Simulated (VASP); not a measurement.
# Sr3Hg (Pm-3m) in VASP: further runs

Runs on Sr3Hg. Level: PBEsol. Tasks: single point.

Program: VASP 6.6.1. These are calculated values, not measurements. Logs are shortened: lines on timing, memory, paths and dates and some standing lists are left out, and cuts for length are marked.

**1. The cell of the first run**

It takes space group Pm-3m (No. 221, cubic). Conventional cell: a = 5.400 Å, b = 5.400 Å, c = 5.400 Å, α = 90.00°, β = 90.00°, γ = 90.00°. Sr (site symmetry 4/mmm) has 8 Sr at 3.82 Å and 4 Hg at 3.82 Å within 5.0 Å. Within 5.0 Å of Hg (site symmetry m-3m) lie 12 Sr at 3.82 Å.

**2. Single point, PBEsol**

The input, INCAR:

```
SYSTEM = Sr3Hg
PREC = Accurate
ENCUT = 520
EDIFF = 1E-6
ISMEAR = -1
SIGMA = 0.1
LREAL = .FALSE.
LASPH = .TRUE.
NELM = 100
ALGO = Normal
ISIF = 2
LWAVE = .FALSE.
LCHARG = .FALSE.
GGA = PS
NBANDS = 29
```

The input, KPOINTS:

```
Automatic mesh
0
G
  4 4 4
  0 0 0
```

The input, POSCAR:

```
Sr3Hg
1.0
    5.4004582173      0.0000000000      0.0000000000
    0.0000000000      5.4004582173      0.0000000000
    0.0000000000      0.0000000000      5.4004582173
Sr Hg
3 1
Direct
    0.5000000000      0.5000000000      0.0000000000
    0.5000000000      0.0000000000      0.5000000000
    0.0000000000      0.5000000000      0.5000000000
    0.0000000000      0.0000000000      0.0000000000
```

Potentials or basis: VASP PAW PBE potentials, release 64 (Sr_sv, Hg).

On the command line:

```sh
$ cat potpaw_PBE.64/Sr_sv/POTCAR potpaw_PBE.64/Hg/POTCAR > POTCAR
$ mpirun -np 1 vasp_std > vasp.out
```

OUTCAR:

```text
SYSTEM = Sr3Hg
   PREC = Accurate
   ENCUT = 520
   EDIFF = 1E-6
   ISMEAR = -1
   LREAL = .FALSE.
   LASPH = .TRUE.
   NELM = 100
   ISIF = 2
   GGA = PS

 ion  position               nearest neighbor table
   1  0.500  0.500  0.000-   2 3.82   3 3.82   4 3.82   2 3.82   3 3.82   2 3.82   4 3.82   2 3.82
                             3 3.82   4 3.82   3 3.82   4 3.82
   2  0.500  0.000  0.500-   1 3.82   3 3.82   4 3.82   1 3.82   4 3.82   1 3.82   3 3.82   1 3.82
                             3 3.82   4 3.82   4 3.82   3 3.82
   3  0.000  0.500  0.500-   1 3.82   2 3.82   4 3.82   1 3.82   4 3.82   2 3.82   4 3.82   4 3.82
                             1 3.82   2 3.82   1 3.82   2 3.82
   4  0.000  0.000  0.000-   1 3.82   2 3.82   3 3.82   2 3.82   3 3.82   1 3.82   3 3.82   3 3.82
                             1 3.82   2 3.82   2 3.82   1 3.82

  LATTYP: Found a simple cubic cell.
 ALAT       =     5.4004582173

  Lattice vectors:

 A1 = (   5.4004582173,   0.0000000000,   0.0000000000)
 A2 = (   0.0000000000,   5.4004582173,   0.0000000000)
 A3 = (   0.0000000000,   0.0000000000,   5.4004582173)

Analysis of symmetry for initial positions (statically):
=====================================================================
 Subroutine PRICEL returns:
 Original cell was already a primitive cell.

 Routine SETGRP: Setting up the symmetry group for a
 simple cubic supercell.

 Subroutine GETGRP returns: Found 48 space group operations
 (whereof 48 operations were pure point group operations)
 out of a pool of 48 trial point group operations.

The static configuration has the point symmetry O_h .

Analysis of symmetry for dynamics (positions and initial velocities):
=====================================================================
 Subroutine PRICEL returns:
 Original cell was already a primitive cell.

 Routine SETGRP: Setting up the symmetry group for a
 simple cubic supercell.

 Subroutine GETGRP returns: Found 48 space group operations
 (whereof 48 operations were pure point group operations)
 out of a pool of 48 trial point group operations.

The dynamic configuration has the point symmetry O_h .

 Subroutine INISYM returns: Found 48 space group operations
 (whereof 48 operations are pure point group operations),
 and found     1 'primitive' translations

----------------------------------------------------------------------------------------

[... 78 lines left out ...]
   LASPH  =      T    aspherical Exc in radial PAW
   ENCUT  =  520.0 eV  38.22 Ry    6.18 a.u.  10.04 10.04 10.04*2*pi/ulx,y,z
   NELM   =    100;   NELMIN=  2; NELMDL= -5     # of ELM steps
   EDIFF  = 0.1E-05   stopping-criterion for ELM
   LREAL  =      F    real-space projection
   EDIFFG = 0.1E-04   stopping-criterion for IOM
   NSW    =      0    number of steps for IOM
   IBRION =     -1    ionic relax: 0-MD 1-quasi-New 2-CG
   NFREE  =      0    steps in history (QN), initial steepest desc. (CG)
   ISIF   =      2    stress and relaxation
   ISYM   =      2    0-nonsym 1-usesym 2-fastsym
   POTIM  = 0.5000    time-step for ionic-motion
   TEBEG  =    0.0;   TEEND  =   0.0 temperature during run
   PSTRESS=    0.0 pullay stress
   NELECT =      42.0000    total number of electrons
   NUPDOWN=      -1.0000    fix difference up-down
   EMIN   =  10.00;   EMAX   =-10.00  energy-range for DOS
   EFERMI =   0.00;   METHOD = LEGACY
   ISMEAR =    -1;   SIGMA  =   0.10  broadening in eV -4-tet -1-fermi 0-gaus
   EFERMI_NEDOS =   21; number of points for ismear=-14 and -15
   IALGO  =     38    algorithm
   IMIX   =      4    mixing-type and parameters
     AMIX     =   0.40;   BMIX     =  1.00
     AMIX_MAG =   1.60;   BMIX_MAG =  1.00
  volume/ion in A,a.u.               =      39.38       265.72
  Fermi-wavevector in a.u.,A,eV,Ry     =   1.053725  1.991252 15.107046  1.110337
  Thomas-Fermi vector in A             =   2.188858
   LORBIT       =      0    0 simple, 1 ext, 2 COOP (PROOUT), +10 PAW based schemes
   GGA     = PS    functional components
   LHFCALC =     F    Hartree Fock is set to
   AEXX    =    0.0000 exact exchange contribution
   IVDW    =     0    specifies the selected vdW correction
   LEPSILON=     F    determine dielectric tensor
   LRPA    =     F    only Hartree local field effects (RPA)
 non-spin polarized calculation
  energy-cutoff  :      520.00
  volume of cell :      157.50
 maximum number of plane-waves:      4272
   NGX = 21   NGY = 21   NGZ = 21

 number of electron      42.0000001 magnetization

 Free energy of the ion-electron system (eV)
  ---------------------------------------------------
  ext. energy  EPLUGINS =         0.00000000
  ---------------------------------------------------
  free energy    TOTEN  =        -6.73966618 eV

  energy without entropy =       -6.58093234  energy(sigma->0) =       -6.66029926

 E-fermi :   2.2262     XC(G=0):  -8.5530

 val. band max:        2.1589066421   @ k =   0.2500   0.2500   0.2500
 cond. band min:       2.2323764836   @ k =   0.5000   0.2500   0.2500
 fundamental gap:      0.0734698415
 Fermi energy:         2.2262209581

 k-point     1 :       0.0000    0.0000    0.0000
  band No.  band energies     occupation
      1     -34.0033      2.00000
      2     -33.9416      2.00000
      3     -33.9416      2.00000
      4     -16.2110      2.00000
      5     -16.2110      2.00000
      6     -16.2110      2.00000
[... 309 lines left out ...]
     28       4.7382      0.00000
     29       5.7174      0.00000

------------------------ aborting loop because EDIFF is reached ----------------------------------------

  FORCE on cell =-STRESS in cart. coord.  units (eV):
  Direction    XX          YY          ZZ          XY          YZ          ZX
  --------------------------------------------------------------------------------------
  -------------------------------------------------------------------------------------
  Total       -0.4568056     -0.4568056     -0.4568056      0.0000000      0.0000000     -0.0000000
  in kB       -4.6467591     -4.6467591     -4.6467591      0.0000000      0.0000000     -0.0000000
  external PRESSURE =      -4.6467591 kB  Pullay stress =       0.0000000 kB

 VOLUME and BASIS-vectors are now :
 -----------------------------------------------------------------------------
  energy-cutoff  :      520.00
  volume of cell :      157.50
      direct lattice vectors                 reciprocal lattice vectors
     5.400458217  0.000000000  0.000000000     0.185169473  0.000000000  0.000000000
     0.000000000  5.400458217  0.000000000     0.000000000  0.185169473  0.000000000
     0.000000000  0.000000000  5.400458217     0.000000000  0.000000000  0.185169473

 POSITION                                       TOTAL-FORCE (eV/Angst)
 -----------------------------------------------------------------------------------
      2.70023      2.70023      0.00000         0.000000      0.000000      0.000000
      2.70023      0.00000      2.70023         0.000000      0.000000      0.000000
      0.00000      2.70023      2.70023         0.000000      0.000000      0.000000
      0.00000      0.00000      0.00000         0.000000      0.000000      0.000000
 -----------------------------------------------------------------------------------
    total drift:                                0.000000     -0.000000     -0.000000

  FREE ENERGIE OF THE ION-ELECTRON SYSTEM (eV)
  ---------------------------------------------------
  free  energy   TOTEN  =        -6.7396661835 eV

  energy  without entropy=       -6.5809323417  energy(sigma->0) =       -6.66029926
```

stdout:

```text
POSCAR found type information on POSCAR SrHg
 POSCAR found :  2 types and       4 ions
 scaLAPACK will be used
 -----------------------------------------------------------------------------
|                                                                             |
|                                                                             |
|     You enforced a specific xc type in the INCAR file but a different       |
|     I HOPE YOU KNOW WHAT YOU ARE DOING!                                     |
|                                                                             |
 -----------------------------------------------------------------------------

 LDA part: xc-table for (Slater+PW92), standard interpolation
 POSCAR, INCAR and KPOINTS ok, starting setup
 FFT: planning ... GRIDC
 FFT: planning ... GRID_SOFT
 FFT: planning ... GRID
 WAVECAR not read
 entering main loop
```

It took 71 s on 1 thread of AMD EPYC 7R13, shared host; peak memory 0.22 GiB.

Results:

| Item | Value |
| --- | --- |
| Free energy | -6.7397 eV |
| Pressure | -0.5 GPa |
| Band gap on the k mesh | zero (bands 21 and 22 overlap by 0.51 eV) |

Caveat: the PAW data sets were made with another functional, which shifts forces and pressure a little; spin-orbit coupling is left out, which moves the levels of the heavy elements.

**3. Single point, PBEsol**

This run uses another cell than the first one, of 40.21 Å³/atom.

The input, INCAR:

```
SYSTEM = Sr3Hg
PREC = Accurate
ENCUT = 520
EDIFF = 1E-7
ISMEAR = -1
SIGMA = 0.1
LREAL = .False.
LASPH = .True.
NELM = 80
ALGO = Normal
ISIF = 2
LWAVE = .False.
LCHARG = .False.
GGA = PS
NBANDS = 29
```

The input, KPOINTS:

```
Automatic mesh
0
Gamma
  4 4 4
  0 0 0
```

The input, POSCAR:

```
Sr3Hg
1.0
    5.4384908663      0.0000000000      0.0000000000
    0.0000000000      5.4384908663      0.0000000000
    0.0000000000      0.0000000000      5.4384908663
Sr Hg
3 1
Direct
    0.5000000000      0.5000000000      0.0000000000
    0.5000000000      0.0000000000      0.5000000000
    0.0000000000      0.5000000000      0.5000000000
    0.0000000000      0.0000000000      0.0000000000
```

Potentials or basis: VASP PAW PBE potentials, release 64 (Sr_sv, Hg).

On the command line:

```sh
$ cat potpaw_PBE.64/Sr_sv/POTCAR potpaw_PBE.64/Hg/POTCAR > POTCAR
$ mpirun -np 1 vasp_std > vasp.out
```

It took 95 s on 1 thread of AMD EPYC 7R13, shared host; peak memory 0.23 GiB.

It converged, with:

- Free energy: -6.7270 eV
- Pressure: -0.8 GPa
- Band gap on the k mesh: zero (bands 21 and 22 overlap by 0.53 eV)

Levels at points of the mesh, in eV from the Fermi level:
```
           k point  band 19  band 20  band 21  band 22  band 23  band 24
(0.00, 0.00, 0.00)    -1.91     0.29     0.29     0.79     0.79     0.79
(0.50, 0.00, 0.00)    -2.65    -0.37     0.22     0.22     1.05     1.39
(0.50, 0.50, 0.00)    -1.56    -1.56    -0.74     0.14     1.06     1.26
(0.50, 0.50, 0.50)    -0.55    -0.55    -0.55    -0.09    -0.09    -0.09
```

Caveat: the PAW data sets were made with another functional, which shifts forces and pressure a little; spin-orbit coupling is left out, which moves the levels of the heavy elements.

**4. Single point, PBEsol**

This run uses another cell than the first one, of 41.05 Å³/atom.

The input, INCAR:

```
ALGO = Normal
EDIFF = 1E-6
ENCUT = 520
GGA = PS
ISIF = 2
ISMEAR = -1
LASPH = T
LCHARG = T
LELF = T
LREAL = F
LVHAR = T
LWAVE = F
NBANDS = 29
NELM = 80
PREC = Accurate
SIGMA = 0.1
```

The input, KPOINTS:

```
k-points
0
Gamma
  4 4 4
```

The input, POSCAR:

```
Sr3Hg
1.0
    5.4759988851      0.0000000000      0.0000000000
    0.0000000000      5.4759988851      0.0000000000
    0.0000000000      0.0000000000      5.4759988851
Sr Hg
3 1
Direct
    0.5000000000      0.5000000000      0.0000000000
    0.5000000000      0.0000000000      0.5000000000
    0.0000000000      0.5000000000      0.5000000000
    0.0000000000      0.0000000000      0.0000000000
```

On the command line:

```sh
$ cat potpaw_PBE.64/Sr_sv/POTCAR potpaw_PBE.64/Hg/POTCAR > POTCAR
$ mpirun -np 1 vasp_std > vasp.out
```

Wall time 85 s (1 thread of AMD EPYC 7R13, shared host); peak memory 0.24 GiB.

It converged, with:

```
Free energy            : -6.7083 eV
Pressure               : -1.1 GPa
Band gap on the k mesh : zero (bands 21 and 22 overlap by 0.54 eV)
```

Levels at points of the mesh, in eV from the Fermi level:
| k point | band 18 | band 19 | band 20 | band 21 | band 22 | band 23 | band 24 | band 25 |
| --- | --- | --- | --- | --- | --- | --- | --- | --- |
| (0.00, 0.00, 0.00) | -5.43 | -1.90 | 0.28 | 0.28 | 0.80 | 0.80 | 0.80 | 1.06 |
| (0.50, 0.00, 0.00) | -4.69 | -2.64 | -0.35 | 0.22 | 0.22 | 1.06 | 1.37 | 1.42 |
| (0.50, 0.50, 0.00) | -4.36 | -1.55 | -1.55 | -0.78 | 0.16 | 1.04 | 1.25 | 1.25 |
| (0.50, 0.50, 0.50) | -4.43 | -0.57 | -0.57 | -0.57 | -0.11 | -0.11 | -0.11 | 0.67 |

Caveat: the PAW data sets were made with another functional, which shifts forces and pressure a little; spin-orbit coupling is left out, which moves the levels of the heavy elements.

**5. Overview**

```csv
cell,gap on the mesh (eV),pressure (GPa)
"a = 5.400 Å, 4 atoms",none,-0.5
"a = 5.438 Å, 4 atoms",none,-0.8
"a = 5.476 Å, 4 atoms",none,-1.1
```

Alike in all rows: task single point; level PBEsol; potentials or basis VASP PAW PBE potentials, release 64 (Sr_sv, Hg); no spin polarisation; k mesh 4 × 4 × 4; cutoff (eV) 520; smearing fermi-dirac 0.1 eV.

Caveats: the PAW data sets were made with another functional, which shifts forces and pressure a little; spin-orbit coupling is left out, which moves the levels of the heavy elements.

Absolute energies hang on the potentials; compare differences alone.
